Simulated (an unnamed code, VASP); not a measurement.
## TiO2 (Anatase) in two plane-wave programs

Aim: how closely do two programs agree when they are given the same cell, functional and k mesh? The structure shown is the end of the unnamed-code relaxation below.

Method: plane waves, with VASP 6.6.1 beside it; PBEsol, in the unnamed code.

## 1. The starting structure

Symmetry: I4_1/amd, No. 141, tetragonal system. The conventional cell has a = 3.807 Å, b = 3.807 Å, c = 9.416 Å, α = 90.00°, β = 90.00°, γ = 90.00°. Nearest to O lie 3 Ti at 1.94 to 1.97 Å. Ti has 6 O at 1.94 to 1.97 Å nearest. Farther neighbours and most contacts between anions are not listed.

## 2. The unnamed code: relaxation, PBEsol

The unnamed code runs on its PAW soft_1 files.

This run makes the geometry at which the two programs are then compared.

File input.yaml:

```yaml
crystal:
  lattice:
    - [-1.9037083805, 1.9037083805, 4.7778131732]
    - [1.9037083805, -1.9037083805, 4.7778131732]
    - [1.9037083805, 1.9037083805, -4.7778131732]
  atoms:
    - { symbol: O, position: [0.2074676804, 0.2074676804, 0.0] }
    - { symbol: O, position: [0.9574676804, 0.4574676804, 0.5] }
    - { symbol: O, position: [0.5425323196, 0.0425323196, 0.5] }
    - { symbol: O, position: [0.7925323196, 0.7925323196, 0.0] }
    - { symbol: Ti, position: [0.0, 0.0, 0.0] }
    - { symbol: Ti, position: [0.75, 0.25, 0.5] }
  conventional_axes: [[0, 1, 1], [1, 0, 1], [1, 1, 0]]
kpoints:
  mp_grid: { grid: [12, 12, 12] }
hamiltonian:
  xc: pbesol
  pseudopotentials: { kind: paw, paw: { folder: soft_1 }, xc_functional: pbe }
scf:
  occupations: { method: fixed }
output:
  forces: true
  stress: true
  eigenvalues: true
relax:
  adjacent_minimum: "off"
  f_tol: 0.001
  max_steps: 60
  cell: { stress_tol: 0.01, fix: [a, b, gamma] }
```

Launch:

```sh
dft run input.yaml --threads 4 --pin off --max-ram 16384MiB --backend cpu --events-out ev --progress --plain --runs-dir out
```

Numbers of over 12 decimals in the logs are rounded to 6 here.

Log:

```text
basis.fft_grid_basis auto: the FFT boxes are laid along the combinations [[1, 0, 1], [0, 1, 1], [0, 0, 1]] of the cell's own vectors, 3.807, 3.807 and 5.484 Å long. The dense box has 27×27×40 points. Along the cell's own vectors, as sized, it would have 40×40×40, 2.19 times as many. Of the 16 symmetry operations that the crystal satisfies within crystal.symmetry.tolerance (time reversal apart; of a slab, those that k [...]
Engine: dft, aarch64-unknown-linux-gnu
Pseudopotentials: kind: paw
Pseudopotential: O, paw, valence charge 6, recommended cutoff 420 eV (normal), soft_1/O.paw
Pseudopotential: Ti, paw, valence charge 12, recommended cutoff 420 eV (normal), soft_1/Ti.paw
Functional definition: PBEsol
  exchange = pbesol_x
  correlation = pbesol_c
Crystal: 6 atoms, lattice volume = 69.261 Å³
Basis set: ecut = 420 eV, 1323 PW (Γ), FFT grids on a1+a3, a2+a3, a3, exchange–correlation on 54×54×80 points (8 copies of the dense FFT grid, shifted against one another)
Bands: 30, of which v1, the nominal top of the filled ones, is band 24 counted from 1 (23 counted from 0)
Symmetry: 16 space group operations
Space group: I41/amd (ITA 141), of the structure as read, at distance tolerance 4.1e-5 Å
k-points: 163 of 1728
Non-local potential: O, projectors of the file, l = 0: 2, l = 1: 2, l = 2: 1
Non-local potential: Ti, projectors of the file, l = 0: 3, l = 1: 2, l = 2: 3, l = 3: 1
PAW form: soft (Blöchl's): semilocal exchange-correlation on the pseudo side does not see the compensation charge
PAW frozen core: O, regenerated for the run's functional, and the local potential with it (the file was generated under x = pbe(κ = 0.804, μ = 0.219515), c = pbe(β = 0.066725))
PAW frozen core: Ti, regenerated for the run's functional, and the local potential with it (the file was generated under x = pbe(κ = 0.804, μ = 0.219515), c = pbe(β = 0.066725))
PAW one-centre angular grid: O, 110 points (default); XC on 64 Gauss nodes
PAW one-centre angular grid: Ti, 590 points (default); XC on 64 Gauss nodes
Initial density: superposition of atomic densities (chi_scale 0.1, normalization cell, long waves kept (reshape's long-wave potential 0.00 eV rms))
Initial wavefunctions: pseudopotential atomic-orbital guess
Functional: x = pbesol(κ = 0.804, μ = 0.123457), c = pbesol(β = 0.046)
SCF iter   1: F=—  HF=-7200.021682 eV  |F-HF|=—  |Δ(HF+E_count)|=         —  Δρ=5.21e-2  dr2=2.03e0  ethr=3.10e-3  ⟨swp⟩=3.5  Hψ=15875  notcnv=0  defer=300
preconditioner: auto → none  [insulator: Δε(μ)=2.144 eV  Ē_g=9.647 eV  n_scr=14 (ndim 8)  ℏωp=25.2 eV  f_vac=0.000  ε∞_Penn≈7.8]
SCF iter   2: F=—  HF=-7199.779441 eV  |F-HF|=—  |Δ(HF+E_count)|=   2.42e-1  Δρ=4.08e-2  dr2=7.69e-1  ethr=3.10e-3  ⟨swp⟩=2.0  Hψ=9378  notcnv=0  defer=273
SCF iter   3: F=—  HF=-7199.894332 eV  |F-HF|=—  |Δ(HF+E_count)|=   1.15e-1  Δρ=3.71e-2  dr2=1.05e0  ethr=1.60e-3  ⟨swp⟩=2.4  Hψ=8051  notcnv=0  defer=417
SCF iter   4: F=—  HF=-7199.725523 eV  |F-HF|=—  |Δ(HF+E_count)|=   1.69e-1  Δρ=6.77e-3  dr2=1.62e-2  ethr=1.60e-3  ⟨swp⟩=2.8  Hψ=9241  notcnv=0  defer=268
SCF iter   5: F=—  HF=-7199.732019 eV  |F-HF|=—  |Δ(HF+E_count)|=   6.50e-3  Δρ=1.79e-3  dr2=2.14e-3  ethr=3.38e-5  ⟨swp⟩=2.4  Hψ=8348  notcnv=0  defer=621
SCF iter   6: F=—  HF=-7199.731747 eV  |F-HF|=—  |Δ(HF+E_count)|=   2.73e-4  Δρ=8.38e-4  dr2=5.61e-4  ethr=4.46e-6  ⟨swp⟩=2.0  Hψ=8307  notcnv=0  defer=647
SCF iter   7: F=—  HF=-7199.731654 eV  |F-HF|=—  |Δ(HF+E_count)|=   9.27e-5  Δρ=2.97e-4  dr2=7.14e-5  ethr=1.17e-6  ⟨swp⟩=2.0  Hψ=6802  notcnv=0  defer=652
SCF iter   8: F=—  HF=-7199.731581 eV  |F-HF|=—  |Δ(HF+E_count)|=   7.32e-5  Δρ=4.84e-5  dr2=1.88e-6  ethr=1.49e-7  ⟨swp⟩=2.0  Hψ=5941  notcnv=0  defer=265
SCF iter   9: F=-7199.731581 eV  HF=-7199.731581 eV  |F-HF|=6.62e-9  |Δ(HF+E_count)|=   2.66e-7  Δρ=3.32e-6  dr2=8.71e-9  ethr=2.08e-10  ⟨swp⟩=8.6  Hψ=23685  notcnv=0
SCF 1 converged in 9 iterations: F = -7199.731581 eV  dr2 = 8.71e-9
  greatest PAW one-centre occupation: 0.998 electrons in one spin orbital (limit 2), on the Ti atom at site 5 (counted from 0), in its partial waves of l = 0
relax step   1: F+E_penalty+E_count = -7199.73158051 eV  Δ(F+E_penalty+E_count) = +0.000e0 eV  max|allowed force component| = 4.541e-3 eV/Å  Δτ_max = 0.0000 Å  P = -4.143 GPa  Ω = 69.261 Å³  fix = [a, b, gamma]  reactions: a -4.828, b -4.828 GPa  (9 SCF iters, dr2 threshold 1.00e-7 eV, accepted)
[...]
relax step   6: F+E_penalty+E_count = -7199.74056591 eV  Δ(F+E_penalty+E_count) = +2.283e-3 eV  max|allowed force component| = 5.061e-4 eV/Å  Δτ_max = 0.0000 Å  P = -1.996 GPa  Ω = 68.280 Å³  fix = [a, b, gamma]  reactions: a -2.940, b -2.940 GPa  stress off target by 1.08e-1 GPa on what of the cell is left free  SCF on the basis re-selected at this cell (its energy is not comparable with the rows above)  (6 SCF iters)
[...]
relax step   7: F+E_penalty+E_count = -7199.74066774 eV  Δ(F+E_penalty+E_count) = -1.018e-4 eV  max|allowed force component| = 1.443e-4 eV/Å  Δτ_max = 0.0006 Å  P = -1.916 GPa  Ω = 68.246 Å³  energy of the carried Pulay correction = +9.058e-5 eV  fix = [a, b, gamma]  reactions: a -2.873, b -2.873 GPa  (5 SCF iters, dr2 threshold 2.92e-8 eV, accepted)
[...]
relax step   8: F+E_penalty+E_count = -7199.74059767 eV  Δ(F+E_penalty+E_count) = +7.007e-5 eV  max|allowed force component| = 1.429e-4 eV/Å  Δτ_max = 0.0000 Å  P = -1.917 GPa  Ω = 68.246 Å³  fix = [a, b, gamma]  reactions: a -2.874, b -2.874 GPa  stress off target by 5.42e-3 GPa on what of the cell is left free  SCF on the basis re-selected at this cell (its energy is not comparable with the rows above)  (6 SCF iters)
basis re-selected at this cell: Δ(F+E_penalty+E_count) = +7.007e-5 eV, ΔP = -0.001 GPa vs the last step (what re-selecting the basis moved, of the pressure what is left beyond the Pulay correction that the steps carried, after the strain that the cell walked since its last selection, with what the two solves' SCF thresholds leave and, on support functions, any second-order correction that the steps lacked; it is no m [...]
SCF converged after 6 iterations
Free energy (F): -7199.740598 eV
Harris-Foulkes:  -7199.740598 eV  (|F-HF|=9.09e-13)
Internal energy: -7199.740598 eV  (E = F + TS)
E sigma→0 (E₀):  -7199.740598 eV
Fermi energy:    7.118545 eV
--- Per-component energies (eV) ---
  E_band       = -463.202470
  E_kinetic    = 1229.144428
  E_local      = -3674.278327  (includes V_loc(G=0)·N_el)
  E_nonlocal   = 326.929476
  E_hartree    = 1410.482342
  E_xc         = -514.281540
  E_vxc        = -654.161829  (∫ρ·V_xc dr)
  E_paw        = -2656.986045  (= ΣΔE_a)
  E_vpaw       = -511.803867  (= ΣTr[D̂ρ^β])
  E_aug_tail   = 0.002935  (compensation charges beyond the density's cutoff)
  E_ewald      = -3321.173788
  E_core_change = 0.419921  (= ΣΔE_core)
  E_smearing   = -0.000000  (= −TS)
  E_closure    = 0.000000  (closes the sum)
  Σ components = -7199.740598   (vs F -7199.740598, Δ=0.00e0)
--- Forces (eV/Å), atoms counted from 1 ---
  atom   1  O      0.00000000    -0.00000000     0.00014287
  atom   2  O     -0.00000000     0.00000000     0.00014287
  atom   3  O      0.00000000    -0.00000000    -0.00014287
  atom   4  O     -0.00000000     0.00000000    -0.00014287
  atom   5  Ti     0.00000000     0.00000000     0.00000000
  atom   6  Ti     0.00000000     0.00000000     0.00000000
  max |Σ_I F_I| component: 1.30e-18 eV/Å
--- Stress (GPa, compression-positive) ---
       -2.873522       0.000000      -0.000000
        0.000000      -2.873522       0.000000
        0.000000       0.000000      -0.005417
  P = ⅓ Tr σ = -1.9175 GPa (-19.175 kbar)
--- Band table (eV; the first three rows and the last of 163) ---
  k-point 0: bands = [... 20 lower, 6.3896, 6.3896, 6.6228, 6.6228, 9.1412, 9.9440, 10.9994, 10.9994, ... 2 higher]
  k-point 1: bands = [... 20 lower, 6.2318, 6.2644, 6.3894, 6.7218, 9.4600, 9.9895, 10.6970, 10.9011, ... 2 higher]
  k-point 2: bands = [... 20 lower, 5.7766, 5.9742, 6.4763, 6.8227, 10.0465, 10.0976, 10.3042, 10.7305, ... 2 higher]
  k-point 162: bands = [... 20 lower, 5.8434, 5.8434, 6.9704, 6.9704, 9.5277, 9.5277, 10.8424, 10.8424, ... 2 higher]
--- Relaxed structure (6 steps of the walk, 6 accepted, 2 SCFs on fresh bases) ---
  F+E_penalty+E_count = -7199.74059767 eV   max|allowed force component| = 1.429e-4 eV/Å   (the final SCF, on the basis selected at the relaxed cell)
  cell:  # Å, volume = 68.2464 Å³
    - [-1.9037083805, 1.9037083805, 4.707809]
    - [1.9037083805, -1.9037083805, 4.707809]
    - [1.9037083805, 1.9037083805, -4.707809]
  atoms:
    - { symbol: O, position: [0.209379, 0.209379, 0] }
    - { symbol: O, position: [0.959379, 0.459379, 0.5] }
    - { symbol: O, position: [0.540621, 0.040621, 0.500000] }
    - { symbol: O, position: [0.790621, 0.790621, 0] }
    - { symbol: Ti, position: [0, 0, 0] }
    - { symbol: Ti, position: [0.75, 0.250000, 0.500000] }
```

Wall time 38 s (4 threads of Arm Neoverse V1, shared host); peak memory 0.57 GiB.

## 3. VASP: single point, PBEsol, pair 1

The same cell, functional and mesh now go to VASP, with its own data sets.

Lines of VASP's logs that name or quote its potential files are left out.

File INCAR:

```
SYSTEM = TiO2
PREC = Accurate
ENCUT = 600
EDIFF = 1E-06
NELM = 120
ISMEAR = 0
SIGMA = 0.01
LREAL = .FALSE.
ALGO = Normal
GGA = PS
NBANDS = 30
LASPH = .TRUE.
LORBIT = 11
LWAVE = .FALSE.
LCHARG = .FALSE.
ISIF = 2
GGA_COMPAT = .FALSE.
EFERMI = MIDGAP
KPAR = 2
```

File POSCAR:

```
TiO2
1.0
   -1.9037083805      1.9037083805      4.7078094915
    1.9037083805     -1.9037083805      4.7078094915
    1.9037083805      1.9037083805     -4.7078094915
O Ti
4 2
Direct
    0.2093789013      0.2093789013      1.0000000000
    0.9593789013      0.4593789013      0.5000000000
    0.5406210987      0.0406210987      0.5000000000
    0.7906210987      0.7906210987      1.0000000000
    1.0000000000      1.0000000000      1.0000000000
    0.7500000000      0.2500000000      0.5000000000
```

File KPOINTS:

```
Automatic mesh
0
Gamma
12 12 12
0 0 0
```

Potentials, in the order of the species: O and Ti_sv (PBE family, release 64).

Launch:

```sh
mpirun -np 2 vasp_std
```

Log:

```text
[banner, memory and clock lines left out]
running    2 mpi-ranks, on    1 nodes
 distrk:  each k-point on    1 cores,    2 groups
 distr:  one band on    1 cores,    1 groups

 POSCAR found type information on POSCAR O Ti
 POSCAR found :  2 types and       6 ions
|                                                                             |
|               ----> ADVICE to this user running VASP <----                  |
|                                                                             |
|     You enforced a specific xc type in the INCAR file but a different       |
|     [... a line on the potential file left out ...]
|     I HOPE YOU KNOW WHAT YOU ARE DOING!                                     |
|                                                                             |

 LDA part: xc-table for (Slater+PW92), standard interpolation
 POSCAR, INCAR and KPOINTS ok, starting setup
 FFT: planning ... GRIDC
 FFT: planning ... GRID_SOFT
 FFT: planning ... GRID
 WAVECAR not read
 entering main loop
       N       E                     dE             d eps       ncg     rms          rms(c)
DAV:   1     0.710540110101E+03    0.71054E+03   -0.26742E+04  9780   0.205E+03
DAV:   2     0.513746597562E+02   -0.65917E+03   -0.62691E+03 10442   0.578E+02
DAV:   3    -0.667750069749E+02   -0.11815E+03   -0.11516E+03 14414   0.215E+02
DAV:   4    -0.722527576288E+02   -0.54778E+01   -0.54703E+01 14140   0.482E+01
DAV:   5    -0.724735771591E+02   -0.22082E+00   -0.22076E+00 13450   0.788E+00    0.319E+01
DAV:   6    -0.567120874354E+02    0.15761E+02   -0.97385E+01 12718   0.962E+01    0.116E+01
DAV:   7    -0.564039297119E+02    0.30816E+00   -0.14490E+01 12580   0.312E+01    0.862E+00
DAV:   8    -0.563623675405E+02    0.41562E-01   -0.32924E+00 11784   0.185E+01    0.381E+00
DAV:   9    -0.562113888744E+02    0.15098E+00   -0.96072E-01 12134   0.936E+00    0.101E+00
DAV:  10    -0.562217048507E+02   -0.10316E-01   -0.10694E-01 11556   0.249E+00    0.545E-01
DAV:  11    -0.562163445688E+02    0.53603E-02   -0.30208E-02 11480   0.111E+00    0.915E-02
DAV:  12    -0.562165723993E+02   -0.22783E-03   -0.25730E-03 11170   0.541E-01    0.153E-01
DAV:  13    -0.562163940422E+02    0.17836E-03   -0.53786E-04 11744   0.243E-01    0.364E-02
DAV:  14    -0.562163934313E+02    0.61091E-06   -0.10254E-04 13614   0.925E-02    0.141E-02
DAV:  15    -0.562163935055E+02   -0.74255E-07   -0.17491E-05 12762   0.425E-02    0.567E-03
DAV:  16    -0.562163934148E+02    0.90757E-07   -0.66938E-07  5856   0.916E-03
   1 F= -.56216393E+02 E0= -.56216393E+02  d E =0.000000E+00
```

Hardware: 2 MPI ranks of AMD EPYC 9R45 (Zen 5), shared host.

OUTCAR, selected parts (step 3):

```text
ion  position               nearest neighbor table
   1  0.209  0.209  0.000-   6 1.94   6 1.94   5 1.97
   2  0.959  0.459  0.500-   5 1.94   5 1.94   6 1.97
   3  0.541  0.041  0.500-   5 1.94   5 1.94   6 1.97
   4  0.791  0.791  0.000-   6 1.94   6 1.94   5 1.97
   5  0.000  0.000  0.000-   3 1.94   2 1.94   3 1.94   2 1.94   1 1.97   4 1.97
   6  0.750  0.250  0.500-   4 1.94   1 1.94   4 1.94   1 1.94   2 1.97   3 1.97

  LATTYP: Found a body centered tetragonal cell.
 ALAT       =     3.8074167610
 C/A-ratio  =     2.4729677821

 Subroutine GETGRP returns: Found 16 space group operations
 (whereof  8 operations were pure point group operations)

The static configuration has the point symmetry D_2d.
 The point group associated with its full space group is D_4h.

 Found    163 irreducible k-points:

   k-points           NKPTS =    163   k-points in BZ     NKDIM =    163   number of bands    NBANDS=     30

   dimension x,y,z NGX =    48 NGY =   48 NGZ =   48
   dimension x,y,z NGXF=    96 NGYF=   96 NGZF=   96

   ENCUT  =  600.0 eV  44.10 Ry    6.64 a.u.  10.83 10.83 10.83*2*pi/ulx,y,z

   NELECT =      48.0000    total number of electrons

 k-points in reciprocal lattice and weights: Automatic mesh
   0.00000000  0.00000000  0.00000000       0.001
   0.08333333  0.00000000  0.00000000       0.005
   0.16666667 -0.00000000  0.00000000       0.005
   0.25000000  0.00000000  0.00000000       0.005
   0.33333333  0.00000000  0.00000000       0.005
   0.41666667 -0.00000000  0.00000000       0.005
   0.50000000  0.00000000  0.00000000       0.002
   0.08333333  0.08333333  0.00000000       0.005
   0.16666667  0.08333333  0.00000000       0.009
[...]
-0.41666667 -0.41666667  0.41666667       0.001
   0.50000000  0.50000000  0.50000000       0.001

 average (electrostatic) potential at core
       1 -70.3309       2 -70.3309       3 -70.3309       4 -70.3309       5 -76.9727
       6 -76.9727

 E-fermi :   4.2668

 k-point     1 :       0.0000    0.0000    0.0000
  band No.  band energies     occupation
    ...
     20       2.5278      2.00000
     21       2.5295      2.00000
     22       2.5295      2.00000
     23       2.7678      2.00000
     24       2.7678      2.00000
     25       5.2651      0.00000
     26       6.0676      0.00000
     27       7.1227      0.00000
     28       7.1227      0.00000
     29       7.1841      0.00000
    ...

 k-point     2 :       0.0833    0.0000    0.0000
  band No.  band energies     occupation
    ...
     20       2.3496      2.00000
     21       2.4835      2.00000
     22       2.5211      2.00000
     23       2.6550      2.00000
     24       2.7864      2.00000
     25       5.4403      0.00000
     26       6.0923      0.00000
     27       6.9199      0.00000
     28       7.0585      0.00000
     29       7.1043      0.00000
    ...

 k-point     3 :       0.1667   -0.0000    0.0000
  band No.  band energies     occupation
    ...
     20       1.9528      2.00000
     21       2.2318      2.00000
     22       2.5025      2.00000
     23       2.5415      2.00000
     24       2.7771      2.00000
     25       5.8386      0.00000
     26       6.1730      0.00000
     27       6.6302      0.00000
     28       6.8938      0.00000
     29       7.0679      0.00000
    ...

  Total       -1.0514334     -1.0514334      0.2314249      0.0000000      0.0000000      0.0000000
  in kB      -24.6838350    -24.6838350      5.4330163      0.0000000      0.0000000      0.0000000
  external PRESSURE =     -14.6448846 kB  Pullay stress =       0.0000000 kB

  energy-cutoff  :      600.00
  volume of cell :       68.25
      direct lattice vectors                 reciprocal lattice vectors
    -1.903708380  1.903708380  4.707809491     0.000000000  0.262645269  0.106206507
     1.903708380 -1.903708380  4.707809491     0.262645269  0.000000000  0.106206507
     1.903708380  1.903708380 -4.707809491     0.262645269  0.262645269  0.000000000

 POSITION                                       TOTAL-FORCE (eV/Angst)
 -----------------------------------------------------------------------------------
      0.00000      0.00000      1.97143         0.000000      0.000000      0.023749
      0.00000      1.90371      4.32534        -0.000000     -0.000000      0.023749
      0.00000      1.90371      0.38247         0.000000      0.000000     -0.023749
      0.00000      0.00000      7.44419        -0.000000     -0.000000     -0.023749
      0.00000      0.00000      0.00000         0.000000      0.000000     -0.000000
     -0.00000      1.90371      2.35390         0.000000      0.000000     -0.000000
 -----------------------------------------------------------------------------------
    total drift:                                0.000000     -0.000000      0.000000

  FREE ENERGIE OF THE ION-ELECTRON SYSTEM (eV)
  ---------------------------------------------------
  free  energy   TOTEN  =       -56.2163934148 eV

  energy  without entropy=      -56.2163934148  energy(sigma->0) =      -56.21639341

 total charge
# of ion       s       p       d       tot
------------------------------------------
    1        1.563   3.486   0.000   5.049
    2        1.563   3.486   0.000   5.049
    3        1.563   3.486   0.000   5.049
    4        1.563   3.486   0.000   5.049
    5        2.227   6.305   1.760  10.292
    6        2.227   6.305   1.760  10.292
--------------------------------------------------
tot         10.707  26.553   3.520  40.780

[... 3 further parts left out ...]
```

This run has no spin polarisation, so a moment on Ti, if there is one, isn't seen.

## 4. Side by side

Known differences besides the potentials themselves: fixed occupations in the unnamed code, narrow Gaussian smearing in VASP; the cutoff is 420 eV in the unnamed code and 600 eV in VASP; the unnamed code makes its cores anew for this functional, VASP keeps those of its PBE data sets; the unnamed code's pressure holds a Pulay correction, VASP's none. Total energies have different zeros and are not compared.

Both answers:

| quantity | unnamed code | VASP | difference |
| --- | --- | --- | --- |
| pressure (GPa) | -1.92 | -1.46 | -0.45 |
| gap on the k mesh (eV) | 2.023 | 1.997 | +0.026 |

The largest component of a force difference here is 24 meV/Å. A gap on the mesh is an upper bound, since the band edges may lie between its points.

(Part 1 of 2 ends here.)

[Lines on the potential files, build, host, timing and source positions are cut from VASP's logs without a mark.]

[Logs are printed without paths, hosts, clocks, repeated set-up lines and the standing remarks that a program may print on its own settings, such as how far it seeks lower states.]

[Hosts, paths, dates, database ids (printed as entryN), source tags and the programs' standing remarks are cut or masked in the printed files.]

[VASP runs that did not converge can be left out without a line of their own.]
